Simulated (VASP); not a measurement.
# WSeS (P-3m1) in VASP: a series of runs

WSeS is run at these levels: PBEsol; tasks: single point.

Everything below comes from runs of VASP 6.6.1. Logs are shortened: lines on timing, memory, paths and dates and some standing lists are left out, and cuts for length are marked.

## (1) The cell of the first run

It takes space group P-3m1 (No. 164, trigonal). The conventional cell has a = 3.248 Å, b = 3.248 Å, c = 13.459 Å, α = 90.00°, β = 90.00°, γ = 120.00°. W (site symmetry 3m) has 3 S at 2.42 Å and 3 Se at 2.53 Å and 6 W at 3.25 Å within 3.3 Å. Se (site symmetry 3m) has 3 W at 2.53 Å and 1 S at 3.22 Å and 6 Se at 3.25 Å within 3.3 Å. S (site symmetry 3m) has 3 W at 2.42 Å and 1 Se at 3.22 Å and 6 S at 3.25 Å within 3.3 Å.

## (2) Single point, PBEsol

INCAR reads:

```
PREC = Accurate
ENCUT = 500
EDIFF = 1E-6
ISMEAR = 1
SIGMA = 0.1
LREAL = False
LASPH = True
NELM = 120
ALGO = Normal
ISIF = 2
LWAVE = False
LCHARG = False
GGA = PS
NBANDS = 35
GGA_COMPAT = False
```

KPOINTS reads:

```
regular mesh
0
Gamma
  8 8 2
```

POSCAR reads:

```
WSeS
1.0
    3.2481130300      0.0000000000      0.0000000000
   -1.6240565200      2.8129484000      0.0000000000
    0.0000000000      0.0000000000     13.4587627600
W Se S
2 2 2
Direct
    0.3333333294      0.6666666690      0.2568466397
    0.6666666706      0.3333333310      0.7431533603
    0.3333333294      0.6666666690      0.8692758903
    0.6666666706      0.3333333310      0.1307241097
    0.6666666706      0.3333333310      0.3702379297
    0.3333333294      0.6666666690      0.6297620696
```

Potentials or basis: VASP PAW PBE potentials, release 64 (W_sv, Se, S).

Started as:

```sh
$ cat potpaw_PBE.64/W_sv/POTCAR potpaw_PBE.64/Se/POTCAR potpaw_PBE.64/S/POTCAR > POTCAR
$ mpirun -np 1 vasp_std > vasp.out
```

OUTCAR:

```text
PREC = Accurate
   ENCUT = 500
   EDIFF = 1E-6
   ISMEAR = 1
   LREAL = False
   LASPH = True
   NELM = 120
   ISIF = 2
   GGA = PS

 ion  position               nearest neighbor table
   1  0.333  0.667  0.257-   5 2.42   5 2.42   5 2.42   4 2.53   4 2.53   4 2.53
   2  0.667  0.333  0.743-   6 2.42   6 2.42   6 2.42   3 2.53   3 2.53   3 2.53
   3  0.333  0.667  0.869-   2 2.53   2 2.53   2 2.53
   4  0.667  0.333  0.131-   1 2.53   1 2.53   1 2.53
   5  0.667  0.333  0.370-   1 2.42   1 2.42   1 2.42
   6  0.333  0.667  0.630-   2 2.42   2 2.42   2 2.42

  LATTYP: Found a hexagonal cell.
 ALAT       =     3.2481130300
 C/A-ratio  =     4.1435635508

  Lattice vectors:

 A1 = (   3.2481130300,   0.0000000000,   0.0000000000)
 A2 = (  -1.6240565200,   2.8129484000,   0.0000000000)
 A3 = (   0.0000000000,   0.0000000000,  13.4587627600)

Analysis of symmetry for initial positions (statically):
=====================================================================
 Subroutine PRICEL returns:
 Original cell was already a primitive cell.

 Routine SETGRP: Setting up the symmetry group for a
 hexagonal supercell.

 Subroutine GETGRP returns: Found 12 space group operations
 (whereof 12 operations were pure point group operations)
 out of a pool of 24 trial point group operations.

The static configuration has the point symmetry D_3d.

Analysis of symmetry for dynamics (positions and initial velocities):
=====================================================================
 Subroutine PRICEL returns:
 Original cell was already a primitive cell.

 Routine SETGRP: Setting up the symmetry group for a
 hexagonal supercell.

 Subroutine GETGRP returns: Found 12 space group operations
 (whereof 12 operations were pure point group operations)
 out of a pool of 24 trial point group operations.

The dynamic configuration has the point symmetry D_3d.

 Subroutine INISYM returns: Found 12 space group operations
 (whereof 12 operations are pure point group operations),
 and found     1 'primitive' translations

----------------------------------------------------------------------------------------

                                     Primitive cell

  volume of cell :     122.9697

  direct lattice vectors                    reciprocal lattice vectors
     3.248113030  0.000000000  0.000000000     0.307871060  0.177749440  0.000000000
    -1.624056520  2.812948400  0.000000000     0.000000000  0.355498878  0.000000000
     0.000000000  0.000000000 13.458762760     0.000000000  0.000000000  0.074301035

[... 91 lines left out ...]
   NFREE  =      0    steps in history (QN), initial steepest desc. (CG)
   ISIF   =      2    stress and relaxation
   ISYM   =      2    0-nonsym 1-usesym 2-fastsym
   POTIM  = 0.5000    time-step for ionic-motion
   TEBEG  =    0.0;   TEEND  =   0.0 temperature during run
   PSTRESS=    0.0 pullay stress
   NELECT =      52.0000    total number of electrons
   NUPDOWN=      -1.0000    fix difference up-down
   EMIN   =  10.00;   EMAX   =-10.00  energy-range for DOS
   EFERMI =   0.00;   METHOD = LEGACY
   ISMEAR =     1;   SIGMA  =   0.10  broadening in eV -4-tet -1-fermi 0-gaus
   EFERMI_NEDOS =   21; number of points for ismear=-14 and -15
   IALGO  =     38    algorithm
   IMIX   =      4    mixing-type and parameters
     AMIX     =   0.40;   BMIX     =  1.00
     AMIX_MAG =   1.60;   BMIX_MAG =  1.00
  volume/ion in A,a.u.               =      20.49       138.31
  Fermi-wavevector in a.u.,A,eV,Ry     =   1.228787  2.322071 20.543674  1.509917
  Thomas-Fermi vector in A             =   2.363699
   LORBIT       =      0    0 simple, 1 ext, 2 COOP (PROOUT), +10 PAW based schemes
   GGA     = PS    functional components
   LHFCALC =     F    Hartree Fock is set to
   AEXX    =    0.0000 exact exchange contribution
   IVDW    =     0    specifies the selected vdW correction
   LEPSILON=     F    determine dielectric tensor
   LRPA    =     F    only Hartree local field effects (RPA)
 non-spin polarized calculation
 Methfessel and Paxton  Order N= 1 SIGMA  =   0.10
  energy-cutoff  :      500.00
  volume of cell :      122.97
 maximum number of plane-waves:      3150
 NGX is ok and might be reduce to    24
   NGX = 11   NGY = 11   NGZ = 49

 number of electron      52.0000004 magnetization

 Free energy of the ion-electron system (eV)
  ---------------------------------------------------
  ext. energy  EPLUGINS =         0.00000000
  ---------------------------------------------------
  free energy    TOTEN  =       -48.45857306 eV

  energy without entropy =      -48.45863626  energy(sigma->0) =      -48.45859413

 E-fermi :   5.8810     XC(G=0): -10.4874

 val. band max:        5.8002553791   @ k =   0.0000   0.0000   0.0000
 cond. band min:       7.0113781801   @ k =   0.2500   0.1250   0.0000
 fundamental gap:      1.2111228010
 Fermi energy:         5.8810420405

 k-point     1 :       0.0000    0.0000    0.0000
  band No.  band energies     occupation
      1     -68.5954      2.00000
      2     -68.5954      2.00000
      3     -32.8363      2.00000
      4     -32.8363      2.00000
      5     -32.7034      2.00000
      6     -32.7034      2.00000
[... 749 lines left out ...]
     34      10.4080      0.00000
     35      11.3286      0.00000

------------------------ aborting loop because EDIFF is reached ----------------------------------------

  FORCE on cell =-STRESS in cart. coord.  units (eV):
  Direction    XX          YY          ZZ          XY          YZ          ZX
  --------------------------------------------------------------------------------------
  -------------------------------------------------------------------------------------
  Total       -2.4413343     -2.4413343     -0.7592687      0.0000000      0.0000000      0.0000000
  in kB      -31.8082520    -31.8082520     -9.8925450      0.0000001      0.0000000      0.0000000
  external PRESSURE =     -24.5030163 kB  Pullay stress =       0.0000000 kB

 VOLUME and BASIS-vectors are now :
 -----------------------------------------------------------------------------
  energy-cutoff  :      500.00
  volume of cell :      122.97
      direct lattice vectors                 reciprocal lattice vectors
     3.248113030  0.000000000  0.000000000     0.307871060  0.177749440  0.000000000
    -1.624056520  2.812948400  0.000000000     0.000000000  0.355498878  0.000000000
     0.000000000  0.000000000 13.458762760     0.000000000  0.000000000  0.074301035

 POSITION                                       TOTAL-FORCE (eV/Angst)
 -----------------------------------------------------------------------------------
     -0.00000      1.87530      3.45684         0.000000      0.000000      0.068758
      1.62406      0.93765     10.00192        -0.000000      0.000000     -0.068758
     -0.00000      1.87530     11.69938        -0.000000      0.000000     -0.017921
      1.62406      0.93765      1.75938         0.000000      0.000000      0.017921
      1.62406      0.93765      4.98294        -0.000000     -0.000000     -0.094150
     -0.00000      1.87530      8.47582         0.000000      0.000000      0.094150
 -----------------------------------------------------------------------------------
    total drift:                                0.000000     -0.000000      0.000005

  FREE ENERGIE OF THE ION-ELECTRON SYSTEM (eV)
  ---------------------------------------------------
  free  energy   TOTEN  =       -48.4585730605 eV

  energy  without entropy=      -48.4586362623  energy(sigma->0) =      -48.45859413
```

Wall time 53 s (1 thread of Intel Xeon 8481C, shared host); peak memory 0.27 GiB.

What came out:

- Free energy: -48.4586 eV
- Pressure: -2.5 GPa
- Largest force: 0.094 eV/Å
- Band gap on the k mesh: 1.21 eV (least direct gap 2.01 eV)

Forces in eV/Å, atoms in the order of the input:
```
W    0.000  0.000  0.069
W    0.000  0.000 -0.069
Se   0.000  0.000 -0.018
Se   0.000  0.000  0.018
S    0.000  0.000 -0.094
S    0.000  0.000  0.094
```

Stress tensor (GPa, compression positive):
```
-3.18  0.00  0.00
 0.00 -3.18  0.00
 0.00  0.00 -0.99
```

Caveat: the PAW data sets were made with another functional, which shifts forces and pressure a little; spin-orbit coupling is left out, which moves the levels of the heavy elements; this functional lacks dispersion, which binds layers or chains, so the pressure and a relaxed spacing across them are unreliable. A k mesh can miss the band edges.

## (3) Single point, PBEsol

INCAR reads:

```
SYSTEM = WSeS
  PREC = Accurate
  ENCUT = 500
  EDIFF = 1E-6
  ISMEAR = 1
  SIGMA = 0.1
  LREAL = .FALSE.
  LASPH = .TRUE.
  NELM = 120
  ALGO = Normal
  ISIF = 2
  LWAVE = .FALSE.
  LCHARG = .FALSE.
  GGA = PS
  NBANDS = 35
  GGA_COMPAT = .FALSE.
```

KPOINTS reads:

```
Automatic mesh
0
G
  8 8 2
  0 0 0
```

POSCAR is that of step 2.

Potentials or basis: VASP PAW PBE potentials, release 64 (W_sv, Se, S).

Started as:

```sh
$ cat potpaw_PBE.64/W_sv/POTCAR potpaw_PBE.64/Se/POTCAR potpaw_PBE.64/S/POTCAR > POTCAR
$ mpirun -np 1 vasp_std > vasp.out
```

Run time: 48 s. Hardware: 1 thread of Intel Xeon 8481C, shared host; peak memory 0.27 GiB.

The run converged. Its results:

```yaml
Free_energy: -48.4586 eV
Pressure: -2.5 GPa
Largest_force: 0.094 eV/Å
Band_gap_on_the_k_mesh: 1.21 eV (least direct gap 2.01 eV)
```

Forces in eV/Å, atoms in the order of the input:
```
W    0.000  0.000  0.069
W    0.000  0.000 -0.069
Se   0.000  0.000 -0.018
Se   0.000  0.000  0.018
S    0.000  0.000 -0.094
S    0.000  0.000  0.094
```

Stress tensor (GPa, compression positive):
```
-3.18  0.00  0.00
 0.00 -3.18  0.00
 0.00  0.00 -0.99
```

Levels at points of the mesh, in eV from the valence-band top:
```csv
k point,band 22,band 23,band 24,band 25,band 26,band 27,band 28,band 29,band 30,band 31
"(0.00, 0.00, 0.00)",-1.75,-1.75,-1.73,-0.84,0.00,2.48,2.48,2.49,2.49,2.73
"(0.50, 0.00, 0.00)",-2.50,-1.53,-1.43,-1.40,-1.32,2.17,2.19,2.45,2.59,3.09
"(0.00, 0.00, 0.50)",-1.76,-1.75,-1.75,-0.46,-0.12,2.48,2.48,2.49,2.49,2.75
"(0.50, 0.00, 0.50)",-2.54,-1.50,-1.47,-1.38,-1.33,2.17,2.18,2.51,2.55,3.18
```

Caveat: the PAW data sets were made with another functional, which shifts forces and pressure a little; spin-orbit coupling is left out, which moves the levels of the heavy elements; this functional lacks dispersion, which binds layers or chains, so the pressure and a relaxed spacing across them are unreliable.
